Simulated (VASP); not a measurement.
# La3Mg (Pm-3m) in VASP: single point with PBEsol

Aim: the single point of La3Mg with PBEsol.

Everything below comes from runs of VASP 6.6.1. Logs are shortened: lines on timing, memory, paths and dates and some standing lists are left out, and cuts for length are marked.

### Step 1. The cell of the first run

Symmetry: Pm-3m, No. 221, cubic system. The conventional cell has a = 5.139 Å, b = 5.139 Å, c = 5.139 Å, α = 90.00°, β = 90.00°, γ = 90.00°. La (site symmetry 4/mmm) has 8 La at 3.63 Å and 4 Mg at 3.63 Å within 4.8 Å. Within 4.8 Å of Mg (site symmetry m-3m) lie 12 La at 3.63 Å.

### Step 2. Single point, PBEsol

POSCAR reads:

```
La3Mg
1.0
    5.1390950000      0.0000000000      0.0000000000
    0.0000000000      5.1390950000      0.0000000000
    0.0000000000      0.0000000000      5.1390950000
La Mg
3 1
Direct
    0.5000000000      0.5000000000      0.0000000000
    0.5000000000      0.0000000000      0.5000000000
    0.0000000000      0.5000000000      0.5000000000
    0.0000000000      0.0000000000      0.0000000000
```

INCAR.step1 reads:

```
ALGO = Normal
EDIFF = 1E-6
ENCUT = 520
GGA = PS
GGA_COMPAT = F
ISIF = 2
ISMEAR = 1
LASPH = T
LCHARG = T
LMAXMIX = 6
LORBIT = 11
LREAL = F
LWAVE = F
NBANDS = 26
NEDOS = 2001
NELM = 200
PREC = Accurate
SIGMA = 0.1
```

KPOINTS.step1 reads:

```
k-points
0
Gamma
  4 4 4
```

INCAR.step2 reads:

```
ALGO = Normal
EDIFF = 1E-6
ENCUT = 520
GGA = PS
GGA_COMPAT = F
ICHARG = 11
ISIF = 2
ISMEAR = -5
LASPH = T
LCHARG = F
LMAXMIX = 6
LORBIT = 11
LREAL = F
LWAVE = F
NEDOS = 1001
NELM = 200
PREC = Accurate
SIGMA = 0.1
```

KPOINTS.step2 reads:

```
k-points
0
Gamma
  6 6 6
```

Potentials or basis: VASP PAW PBE potentials, release 64 (La, Mg).

Started as:

```
$ cat potpaw_PBE.64/La/POTCAR potpaw_PBE.64/Mg/POTCAR > POTCAR
$ cp INCAR.step1 INCAR
$ cp KPOINTS.step1 KPOINTS
$ mpirun -np 1 vasp_std > vasp.out
$ cp INCAR.step2 INCAR
$ cp KPOINTS.step2 KPOINTS
$ mpirun -np 1 vasp_std > vasp.out
```

OUTCAR:

```text
EDIFF = 1E-6
   ENCUT = 520
   GGA = PS
   ICHARG = 11
   ISIF = 2
   ISMEAR = -5
   LASPH = T
   LORBIT = 11
   LREAL = F
   NELM = 200
   PREC = Accurate

 ion  position               nearest neighbor table
   1  0.500  0.500  0.000-   2 3.63   3 3.63   4 3.63   2 3.63   3 3.63   2 3.63   4 3.63   2 3.63
                             3 3.63   4 3.63   3 3.63   4 3.63
   2  0.500  0.000  0.500-   1 3.63   3 3.63   4 3.63   1 3.63   4 3.63   1 3.63   3 3.63   1 3.63
                             3 3.63   4 3.63   4 3.63   3 3.63
   3  0.000  0.500  0.500-   1 3.63   2 3.63   4 3.63   1 3.63   4 3.63   2 3.63   4 3.63   4 3.63
                             1 3.63   2 3.63   1 3.63   2 3.63
   4  0.000  0.000  0.000-   1 3.63   2 3.63   3 3.63   2 3.63   3 3.63   1 3.63   3 3.63   3 3.63
                             1 3.63   2 3.63   2 3.63   1 3.63

  LATTYP: Found a simple cubic cell.
 ALAT       =     5.1390950000

  Lattice vectors:

 A1 = (   5.1390950000,   0.0000000000,   0.0000000000)
 A2 = (   0.0000000000,   5.1390950000,   0.0000000000)
 A3 = (   0.0000000000,   0.0000000000,   5.1390950000)

Analysis of symmetry for initial positions (statically):
=====================================================================
 Subroutine PRICEL returns:
 Original cell was already a primitive cell.

 Routine SETGRP: Setting up the symmetry group for a
 simple cubic supercell.

 Subroutine GETGRP returns: Found 48 space group operations
 (whereof 48 operations were pure point group operations)
 out of a pool of 48 trial point group operations.

The static configuration has the point symmetry O_h .

Analysis of symmetry for dynamics (positions and initial velocities):
=====================================================================
 Subroutine PRICEL returns:
 Original cell was already a primitive cell.

 Routine SETGRP: Setting up the symmetry group for a
 simple cubic supercell.

 Subroutine GETGRP returns: Found 48 space group operations
 (whereof 48 operations were pure point group operations)
 out of a pool of 48 trial point group operations.

The dynamic configuration has the point symmetry O_h .

 Subroutine INISYM returns: Found 48 space group operations
 (whereof 48 operations are pure point group operations),
 and found     1 'primitive' translations

----------------------------------------------------------------------------------------

                                     Primitive cell

  volume of cell :     135.7250

  direct lattice vectors                    reciprocal lattice vectors
     5.139095000  0.000000000  0.000000000     0.194586790  0.000000000  0.000000000
     0.000000000  5.139095000  0.000000000     0.000000000  0.194586790  0.000000000
     0.000000000  0.000000000  5.139095000     0.000000000  0.000000000  0.194586790

  length of vectors
     5.139095000  5.139095000  5.139095000     0.194586790  0.194586790  0.194586790

  position of ions in fractional coordinates (direct lattice)
     0.500000000  0.500000000  0.000000000
     0.500000000  0.000000000  0.500000000
     0.000000000  0.500000000  0.500000000
     0.000000000  0.000000000  0.000000000

  ion indices of the primitive-cell ions
   primitive index   ion index
                 1           1
                 2           2
                 3           3
                 4           4

----------------------------------------------------------------------------------------

 KPOINTS: k-points

Automatic generation of k-mesh.
 Grid dimensions read from file:
 generate k-points for:    6    6    6

 Generating k-lattice:

  Cartesian coordinates                     Fractional coordinates (reciprocal lattice)
     0.032431132  0.000000000  0.000000000     0.166666667  0.000000000  0.000000000
     0.000000000  0.032431132  0.000000000     0.000000000  0.166666667  0.000000000
     0.000000000  0.000000000  0.032431132     0.000000000  0.000000000  0.166666667

  Length of vectors
     0.032431132  0.032431132  0.032431132

  Shift w.r.t. Gamma in fractional coordinates (k-lattice)
     0.000000000  0.000000000  0.000000000

 TETIRR: Found    104 inequivalent tetrahedra from     1296

 Subroutine IBZKPT returns following result:
 ===========================================

 Found     20 irreducible k-points:

 Following reciprocal coordinates:
            Coordinates               Weight
  0.000000  0.000000  0.000000      1.000000
  0.166667  0.000000  0.000000      6.000000
  0.333333  0.000000  0.000000      6.000000
  0.500000  0.000000  0.000000      3.000000
  0.166667  0.166667  0.000000     12.000000
  0.333333  0.166667  0.000000     24.000000
[... 12 lines left out ...]
  0.500000  0.500000  0.333333      6.000000
  0.500000  0.500000  0.500000      1.000000
   k-points           NKPTS =     20   k-points in BZ     NKDIM =     20   number of bands    NBANDS=     21
   number of dos      NEDOS =   1001   number of ions     NIONS =      4
   total plane-waves  NPLWV =  64000
   dimension x,y,z NGX =    40 NGY =   40 NGZ =   40
   dimension x,y,z NGXF=    80 NGYF=   80 NGZF=   80
   ions per type =               3   1
   NGX,Y,Z   is equivalent  to a cutoff of  12.94, 12.94, 12.94 a.u.
   NGXF,Y,Z  is equivalent  to a cutoff of  25.88, 25.88, 25.88 a.u.
 SYSTEM =  unknown system
   PREC   = accura    normal or accurate (medium, high low for compatibility)
   ISTART =      0    job   : 0-new  1-cont  2-samecut
   ICHARG =     11    charge: 1-file 2-atom 10-const
   ISPIN  =      1    spin polarized calculation?
   LNONCOLLINEAR =      F non collinear calculations
   LSORBIT =      F    spin-orbit coupling
   LASPH  =      T    aspherical Exc in radial PAW
   ENCUT  =  520.0 eV  38.22 Ry    6.18 a.u.   9.56  9.56  9.56*2*pi/ulx,y,z
   NELM   =    200;   NELMIN=  2; NELMDL=  0     # of ELM steps
   EDIFF  = 0.1E-05   stopping-criterion for ELM
   LREAL  =      F    real-space projection
[... 7 lines left out ...]
   TEBEG  =    0.0;   TEEND  =   0.0 temperature during run
   PSTRESS=    0.0 pullay stress
   NELECT =      35.0000    total number of electrons
   NUPDOWN=      -1.0000    fix difference up-down
   EMIN   =  10.00;   EMAX   =-10.00  energy-range for DOS
   EFERMI =   0.00;   METHOD = LEGACY
   ISMEAR =    -5;   SIGMA  =   0.10  broadening in eV -4-tet -1-fermi 0-gaus
   EFERMI_NEDOS =   21; number of points for ismear=-14 and -15
   IALGO  =     38    algorithm
   IMIX   =      4    mixing-type and parameters
     AMIX     =   0.40;   BMIX     =  1.00
     AMIX_MAG =   1.60;   BMIX_MAG =  1.00
  volume/ion in A,a.u.               =      33.93       228.98
  Fermi-wavevector in a.u.,A,eV,Ry     =   1.042024  1.969139 14.773384  1.085813
  Thomas-Fermi vector in A             =   2.176670
   LORBIT       =     11    0 simple, 1 ext, 2 COOP (PROOUT), +10 PAW based schemes
   GGA     = PS    functional components
   LHFCALC =     F    Hartree Fock is set to
   AEXX    =    0.0000 exact exchange contribution
   IVDW    =     0    specifies the selected vdW correction
   LEPSILON=     F    determine dielectric tensor
   LRPA    =     F    only Hartree local field effects (RPA)
 non-spin polarized calculation
 Fermi weights with tetrahedron method with Bloechl corrections
  energy-cutoff  :      520.00
  volume of cell :      135.73
 maximum number of plane-waves:      3743
 NGX is ok and might be reduce to    40

 number of electron      35.0000004 magnetization

 Free energy of the ion-electron system (eV)
  ---------------------------------------------------
  ext. energy  EPLUGINS =         0.00000000
  ---------------------------------------------------
  free energy    TOTEN  =       -17.77669651 eV

  energy without entropy =      -17.77669651  energy(sigma->0) =      -17.77669651

 E-fermi :   6.5924     XC(G=0):  -9.4358

 val. band max:        6.6860544018   @ k =   0.5000   0.1667   0.1667
 cond. band min:       6.5383293292   @ k =   0.3333   0.1667   0.0000
 fundamental gap:     -0.1477250727
 Fermi energy:         6.5923728737

 k-point     1 :       0.0000    0.0000    0.0000
  band No.  band energies     occupation
      1     -26.1746      2.00000
      2     -25.9001      2.00000
      3     -25.9001      2.00000
      4     -10.3373      2.00000
      5     -10.3373      2.00000
      6     -10.3373      2.00000
[... 13 lines left out ...]
     20       7.9946      0.00000
     21       7.9951      0.00000

 k-point     2 :       0.1667    0.0000    0.0000
  band No.  band energies     occupation
      1     -26.1587      2.00000
      2     -25.9166      2.00000
      3     -25.8999      2.00000
      4     -10.2959      2.00000
      5     -10.2959      2.00000
      6     -10.2743      2.00000
[... 13 lines left out ...]
     20       7.8744      0.00000
     21       7.8816      0.00000

 k-point     3 :       0.3333    0.0000    0.0000
  band No.  band energies     occupation
      1     -26.1175      2.00000
      2     -25.9591      2.00000
      3     -25.8993      2.00000
      4     -10.1943      2.00000
      5     -10.1943      2.00000
      6     -10.0936      2.00000
[... 13 lines left out ...]
     20       7.7632      0.00000
     21       7.7764      0.00000
[... 361 lines left out ...]
 k-point    19 :       0.5000    0.5000    0.3333
  band No.  band energies     occupation
      1     -25.9904      2.00000
      2     -25.9902      2.00000
      3     -25.9902      2.00000
      4     -10.6808      2.00000
      5     -10.2383      2.00000
      6     -10.1673      2.00000
[... 13 lines left out ...]
     20       7.7786      0.00000
     21       7.9111      0.00000

 k-point    20 :       0.5000    0.5000    0.5000
  band No.  band energies     occupation
      1     -25.9899      2.00000
      2     -25.9899      2.00000
      3     -25.9899      2.00000
      4     -10.7631      2.00000
      5     -10.2359      2.00000
      6     -10.2359      2.00000
[... 13 lines left out ...]
     20       7.9616      0.00000
     21       8.0700      0.00000

------------------------ aborting loop because EDIFF is reached ----------------------------------------

  FORCE on cell =-STRESS in cart. coord.  units (eV):
  Direction    XX          YY          ZZ          XY          YZ          ZX
  --------------------------------------------------------------------------------------
  -------------------------------------------------------------------------------------
  Total       -2.1183519     -2.1183519     -2.1183519     -0.0000000      0.0000000      0.0000000
  in kB      -25.0062603    -25.0062603    -25.0062603     -0.0000000      0.0000000      0.0000000
  external PRESSURE =     -25.0062603 kB  Pullay stress =       0.0000000 kB

 VOLUME and BASIS-vectors are now :
 -----------------------------------------------------------------------------
  energy-cutoff  :      520.00
  volume of cell :      135.73
      direct lattice vectors                 reciprocal lattice vectors
     5.139095000  0.000000000  0.000000000     0.194586790  0.000000000  0.000000000
     0.000000000  5.139095000  0.000000000     0.000000000  0.194586790  0.000000000
     0.000000000  0.000000000  5.139095000     0.000000000  0.000000000  0.194586790

 POSITION                                       TOTAL-FORCE (eV/Angst)
 -----------------------------------------------------------------------------------
      2.56955      2.56955      0.00000         0.000000      0.000000      0.000000
      2.56955      0.00000      2.56955         0.000000      0.000000      0.000000
      0.00000      2.56955      2.56955         0.000000      0.000000      0.000000
      0.00000      0.00000      0.00000         0.000000      0.000000      0.000000
 -----------------------------------------------------------------------------------
    total drift:                                0.000000     -0.000000     -0.000000

  FREE ENERGIE OF THE ION-ELECTRON SYSTEM (eV)
  ---------------------------------------------------
  free  energy   TOTEN  =       -17.7766965150 eV

  energy  without entropy=      -17.7766965150  energy(sigma->0) =      -17.77669651

 total charge

# of ion       s       p       d       f       tot
--------------------------------------------------
    1        2.089   5.537   0.898   0.077   8.601
    2        2.089   5.537   0.898   0.077   8.601
    3        2.089   5.537   0.898   0.077   8.601
    4        0.228   0.119   0.008   0.000   0.355
--------------------------------------------------
tot          6.494  16.731   2.701   0.231  26.157
```

Wall time 3.8 min (1 thread of Intel Xeon 8481C, shared host); peak memory 0.26 GiB.

Results:

```
Valence electrons inside the program's atomic spheres : La 8.60; Mg 0.35
```

Caveat: the PAW data sets were made with another functional, which shifts forces and pressure a little; spin-orbit coupling is left out, which moves the levels of the heavy elements.
